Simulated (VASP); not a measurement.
# Ta3Re (Fm-3m) in VASP: single point with PBEsol

Aim: the single point of Ta3Re with PBEsol.

All numbers are computed with VASP 6.6.1; they aren't measurements. Logs are shortened: lines on timing, memory, paths and dates and some standing lists are left out, and cuts for length are marked.

### 1 The cell of the first run

The structure is cubic, space group Fm-3m (No. 225). Conventional cell: a = 6.475 Å, b = 6.475 Å, c = 6.475 Å, α = 90.00°, β = 90.00°, γ = 90.00°. Within 3.7 Å of Ta (site symmetry -43m) lie 10 Ta at 2.80 to 3.24 Å and 4 Re at 2.80 Å. Within 3.7 Å of Ta (site symmetry m-3m) lie 8 Ta at 2.80 Å and 6 Re at 3.24 Å. Re (site symmetry m-3m) has 14 Ta at 2.80 to 3.24 Å within 3.7 Å.

### 2 Single point, PBEsol

The input, INCAR:

```
SYSTEM = Ta3Re
PREC = Accurate ; ENCUT = 520
EDIFF = 1E-6 ; ISMEAR = 0
SIGMA = 0.1 ; LREAL = .FALSE.
LASPH = .TRUE. ; NELM = 80
ALGO = Normal ; ISIF = 2
LWAVE = .FALSE. ; LCHARG = .FALSE.
GGA = PS ; NBANDS = 28
```

The input, KPOINTS:

```
Automatic mesh
0
G
  6 6 6
  0 0 0
```

The input, POSCAR:

```
Ta3Re
1.0
    4.5785410000      0.0000000000      0.0000000000
    2.2892705000      3.9651328183      0.0000000000
    2.2892705000      1.3217109394      3.7383630721
Ta Re
3 1
Direct
    0.2500000000      0.2500000000      0.2500000000
    0.7500000000      0.7500000000      0.7500000000
    0.5000000000      0.5000000000      0.5000000000
    0.0000000000      0.0000000000      0.0000000000
```

Potentials or basis: VASP PAW PBE potentials, release 64 (Ta_pv, Re).

Command:

```console
cat potpaw_PBE.64/Ta_pv/POTCAR potpaw_PBE.64/Re/POTCAR > POTCAR
mpirun -np 1 vasp_std > vasp.out
```

OUTCAR:

```text
SYSTEM = Ta3Re
   PREC = Accurate
   ENCUT = 520
   EDIFF = 1E-6
   ISMEAR = 0
   LREAL = .FALSE.
   LASPH = .TRUE.
   NELM = 80
   ISIF = 2
   GGA = PS

 ion  position               nearest neighbor table
   1  0.250  0.250  0.250-   4 2.80   3 2.80   4 2.80   3 2.80   3 2.80   4 2.80   3 2.80   4 2.80
                             2 3.24   2 3.24   2 3.24   2 3.24   2 3.24   2 3.24
   2  0.750  0.750  0.750-   3 2.80   4 2.80   3 2.80   4 2.80   3 2.80   4 2.80   4 2.80   3 2.80
                             1 3.24   1 3.24   1 3.24   1 3.24   1 3.24   1 3.24
   3  0.500  0.500  0.500-   1 2.80   2 2.80   1 2.80   2 2.80   1 2.80   2 2.80   2 2.80   1 2.80
                             4 3.24   4 3.24   4 3.24   4 3.24   4 3.24   4 3.24
   4  0.000  0.000  0.000-   2 2.80   1 2.80   2 2.80   1 2.80   1 2.80   2 2.80   1 2.80   2 2.80
                             3 3.24   3 3.24   3 3.24   3 3.24   3 3.24   3 3.24

  LATTYP: Found a face centered cubic cell.
 ALAT       =     6.4750347781

  Lattice vectors:

 A1 = (   4.5785410000,   0.0000000000,   0.0000000000)
 A2 = (   2.2892705000,   3.9651328183,   0.0000000000)
 A3 = (   2.2892705000,   1.3217109394,   3.7383630721)

Analysis of symmetry for initial positions (statically):
=====================================================================
 Subroutine PRICEL returns:
 Original cell was already a primitive cell.

 Routine SETGRP: Setting up the symmetry group for a
 face centered cubic supercell.

 Subroutine GETGRP returns: Found 48 space group operations
 (whereof 48 operations were pure point group operations)
 out of a pool of 48 trial point group operations.

The static configuration has the point symmetry O_h .

Analysis of symmetry for dynamics (positions and initial velocities):
=====================================================================
 Subroutine PRICEL returns:
 Original cell was already a primitive cell.

 Routine SETGRP: Setting up the symmetry group for a
 face centered cubic supercell.

 Subroutine GETGRP returns: Found 48 space group operations
 (whereof 48 operations were pure point group operations)
 out of a pool of 48 trial point group operations.

The dynamic configuration has the point symmetry O_h .

 Subroutine INISYM returns: Found 48 space group operations
 (whereof 48 operations are pure point group operations),
 and found     1 'primitive' translations

----------------------------------------------------------------------------------------

                                     Primitive cell

  volume of cell :      67.8682

  direct lattice vectors                    reciprocal lattice vectors
     4.578541000  0.000000000  0.000000000     0.218410188 -0.126099181 -0.089165586
     2.289270500  3.965132818  0.000000000     0.000000000  0.252198362 -0.089165586
     2.289270500  1.321710939  3.738363072     0.000000000  0.000000000  0.267496757

  length of vectors
     4.578541000  4.578541000  4.578541000     0.267496757  0.267496757  0.267496757

  position of ions in fractional coordinates (direct lattice)
     0.250000000  0.250000000  0.250000000
     0.750000000  0.750000000  0.750000000
     0.500000000  0.500000000  0.500000000
     0.000000000  0.000000000  0.000000000

  ion indices of the primitive-cell ions
   primitive index   ion index
                 1           1
                 2           2
                 3           3
                 4           4

----------------------------------------------------------------------------------------

 KPOINTS: Automatic mesh

Automatic generation of k-mesh.
 Grid dimensions read from file:
 generate k-points for:    6    6    6

 Generating k-lattice:

  Cartesian coordinates                     Fractional coordinates (reciprocal lattice)
     0.036401698 -0.021016530 -0.014860931     0.166666667 -0.000000000  0.000000000
     0.000000000  0.042033060 -0.014860931     0.000000000  0.166666667  0.000000000
     0.000000000  0.000000000  0.044582793     0.000000000  0.000000000  0.166666667

  Length of vectors
     0.044582793  0.044582793  0.044582793

  Shift w.r.t. Gamma in fractional coordinates (k-lattice)
     0.000000000  0.000000000  0.000000000

 Subroutine IBZKPT returns following result:
 ===========================================

 Found     16 irreducible k-points:

 Following reciprocal coordinates:
            Coordinates               Weight
  0.000000  0.000000  0.000000      1.000000
  0.166667 -0.000000  0.000000      8.000000
  0.333333 -0.000000  0.000000      8.000000
  0.500000 -0.000000  0.000000      4.000000
  0.166667  0.166667  0.000000      6.000000
  0.333333  0.166667 -0.000000     24.000000
[... 8 lines left out ...]
 -0.333333  0.333333  0.166667     24.000000
 -0.333333  0.500000  0.166667     12.000000
   k-points           NKPTS =     16   k-points in BZ     NKDIM =     16   number of bands    NBANDS=     28
   number of dos      NEDOS =    301   number of ions     NIONS =      4
   total plane-waves  NPLWV =  46656
   dimension x,y,z NGX =    36 NGY =   36 NGZ =   36
   dimension x,y,z NGXF=    72 NGYF=   72 NGZF=   72
   ions per type =               3   1
   NGX,Y,Z   is equivalent  to a cutoff of  13.07, 13.07, 13.07 a.u.
   NGXF,Y,Z  is equivalent  to a cutoff of  26.14, 26.14, 26.14 a.u.
 SYSTEM =  Ta3Re
   PREC   = accura    normal or accurate (medium, high low for compatibility)
   ISTART =      0    job   : 0-new  1-cont  2-samecut
   ICHARG =      2    charge: 1-file 2-atom 10-const
   ISPIN  =      1    spin polarized calculation?
   LNONCOLLINEAR =      F non collinear calculations
   LSORBIT =      F    spin-orbit coupling
   LASPH  =      T    aspherical Exc in radial PAW
   ENCUT  =  520.0 eV  38.22 Ry    6.18 a.u.   8.51  8.51  8.51*2*pi/ulx,y,z
   NELM   =     80;   NELMIN=  2; NELMDL= -5     # of ELM steps
   EDIFF  = 0.1E-05   stopping-criterion for ELM
   LREAL  =      F    real-space projection
   EDIFFG = 0.1E-04   stopping-criterion for IOM
   NSW    =      0    number of steps for IOM
   IBRION =     -1    ionic relax: 0-MD 1-quasi-New 2-CG
   NFREE  =      0    steps in history (QN), initial steepest desc. (CG)
   ISIF   =      2    stress and relaxation
   ISYM   =      2    0-nonsym 1-usesym 2-fastsym
   POTIM  = 0.5000    time-step for ionic-motion
   TEBEG  =    0.0;   TEEND  =   0.0 temperature during run
   PSTRESS=    0.0 pullay stress
   NELECT =      40.0000    total number of electrons
   NUPDOWN=      -1.0000    fix difference up-down
   EMIN   =  10.00;   EMAX   =-10.00  energy-range for DOS
   EFERMI =   0.00;   METHOD = LEGACY
   ISMEAR =     0;   SIGMA  =   0.10  broadening in eV -4-tet -1-fermi 0-gaus
   EFERMI_NEDOS =   21; number of points for ismear=-14 and -15
   IALGO  =     38    algorithm
   IMIX   =      4    mixing-type and parameters
     AMIX     =   0.40;   BMIX     =  1.00
     AMIX_MAG =   1.60;   BMIX_MAG =  1.00
  volume/ion in A,a.u.               =      16.97       114.50
  Fermi-wavevector in a.u.,A,eV,Ry     =   1.372585  2.593810 25.633251  1.883991
  Thomas-Fermi vector in A             =   2.498179
   LORBIT       =      0    0 simple, 1 ext, 2 COOP (PROOUT), +10 PAW based schemes
   GGA     = PS    functional components
   LHFCALC =     F    Hartree Fock is set to
   AEXX    =    0.0000 exact exchange contribution
   IVDW    =     0    specifies the selected vdW correction
   LEPSILON=     F    determine dielectric tensor
   LRPA    =     F    only Hartree local field effects (RPA)
 non-spin polarized calculation
 Gauss-broadening in eV      SIGMA  =   0.10
  energy-cutoff  :      520.00
  volume of cell :       67.87
 maximum number of plane-waves:      1853
 NGX is ok and might be reduce to    36
   NGX = 17   NGY = 17   NGZ = 17

 number of electron      39.9999998 magnetization

 Free energy of the ion-electron system (eV)
  ---------------------------------------------------
  ext. energy  EPLUGINS =         0.00000000
  ---------------------------------------------------
  free energy    TOTEN  =       -51.92278103 eV

  energy without entropy =      -51.91734624  energy(sigma->0) =      -51.92006363

 E-fermi :   5.9630     XC(G=0): -13.0412

 val. band max:        5.9001257127   @ k =   0.1667  -0.0000   0.0000
 cond. band min:       6.1341190190   @ k =   0.0000   0.0000   0.0000
 fundamental gap:      0.2339933062
 Fermi energy:         5.9629854043

 k-point     1 :       0.0000    0.0000    0.0000
  band No.  band energies     occupation
      1     -27.9082      2.00000
      2     -27.9082      2.00000
      3     -27.9082      2.00000
      4     -27.8397      2.00000
      5     -27.8397      2.00000
      6     -27.8397      2.00000
[... 20 lines left out ...]
     27      11.1804      0.00000
     28      12.4293      0.00000

 k-point     2 :       0.1667   -0.0000    0.0000
  band No.  band energies     occupation
      1     -27.9922      2.00000
      2     -27.9656      2.00000
      3     -27.9656      2.00000
      4     -27.7891      2.00000
      5     -27.7891      2.00000
      6     -27.7170      2.00000
[... 20 lines left out ...]
     27      10.8532      0.00000
     28      10.8538      0.00000

 k-point     3 :       0.3333   -0.0000    0.0000
  band No.  band energies     occupation
      1     -28.0272      2.00000
      2     -28.0272      2.00000
      3     -28.0013      2.00000
      4     -27.7420      2.00000
      5     -27.7420      2.00000
      6     -27.6851      2.00000
[... 20 lines left out ...]
     27      10.3600      0.00000
     28      10.3666      0.00000

 k-point     4 :       0.5000   -0.0000    0.0000
  band No.  band energies     occupation
      1     -28.0505      2.00000
      2     -28.0505      2.00000
      3     -27.9712      2.00000
      4     -27.7322      2.00000
      5     -27.7263      2.00000
      6     -27.7263      2.00000
[... 330 lines left out ...]
     27      10.0169      0.00000
     28      10.5247      0.00000

 k-point    15 :      -0.3333    0.3333    0.1667
  band No.  band energies     occupation
      1     -28.1768      2.00000
      2     -28.0108      2.00000
      3     -27.9890      2.00000
      4     -27.8232      2.00000
      5     -27.6298      2.00000
      6     -27.6113      2.00000
[... 20 lines left out ...]
     27      10.2197      0.00000
     28      10.6410      0.00000

 k-point    16 :      -0.3333    0.5000    0.1667
  band No.  band energies     occupation
      1     -28.2093      2.00000
      2     -28.0948      2.00000
      3     -27.8731      2.00000
      4     -27.8487      2.00000
      5     -27.5978      2.00000
      6     -27.5836      2.00000
[... 20 lines left out ...]
     27      10.3624      0.00000
     28      10.4102      0.00000

------------------------ aborting loop because EDIFF is reached ----------------------------------------

  FORCE on cell =-STRESS in cart. coord.  units (eV):
  Direction    XX          YY          ZZ          XY          YZ          ZX
  --------------------------------------------------------------------------------------
  -------------------------------------------------------------------------------------
  Total       -2.1454231     -2.1454231     -2.1454231      0.0000000      0.0000000      0.0000000
  in kB      -50.6474070    -50.6474070    -50.6474070      0.0000000      0.0000000      0.0000000
  external PRESSURE =     -50.6474070 kB  Pullay stress =       0.0000000 kB

 VOLUME and BASIS-vectors are now :
 -----------------------------------------------------------------------------
  energy-cutoff  :      520.00
  volume of cell :       67.87
      direct lattice vectors                 reciprocal lattice vectors
     4.578541000  0.000000000  0.000000000     0.218410188 -0.126099181 -0.089165586
     2.289270500  3.965132818  0.000000000     0.000000000  0.252198362 -0.089165586
     2.289270500  1.321710939  3.738363072     0.000000000  0.000000000  0.267496757

 POSITION                                       TOTAL-FORCE (eV/Angst)
 -----------------------------------------------------------------------------------
      2.28927      1.32171      0.93459         0.000000     -0.000000      0.000000
      6.86781      3.96513      2.80377        -0.000000      0.000000     -0.000000
      4.57854      2.64342      1.86918        -0.000000      0.000000      0.000000
      0.00000      0.00000      0.00000        -0.000000      0.000000      0.000000
 -----------------------------------------------------------------------------------
    total drift:                                0.000000      0.000000      0.000000

  FREE ENERGIE OF THE ION-ELECTRON SYSTEM (eV)
  ---------------------------------------------------
  free  energy   TOTEN  =       -51.9227810273 eV

  energy  without entropy=      -51.9173462384  energy(sigma->0) =      -51.92006363
```

Run time: 66 s. Hardware: 1 thread of Intel Xeon 8259CL, shared host; peak memory 0.21 GiB.

What came out:

```yaml
Free_energy: -51.9228 eV
Pressure: -5.1 GPa
Band_gap_on_the_k_mesh: zero (band 20 reaches 6.97 eV, above the bottom of band 21 at 4.70 eV)
```

Caveat: the PAW data sets were made with another functional, which shifts forces and pressure a little; spin-orbit coupling is left out, which moves the levels of the heavy elements.
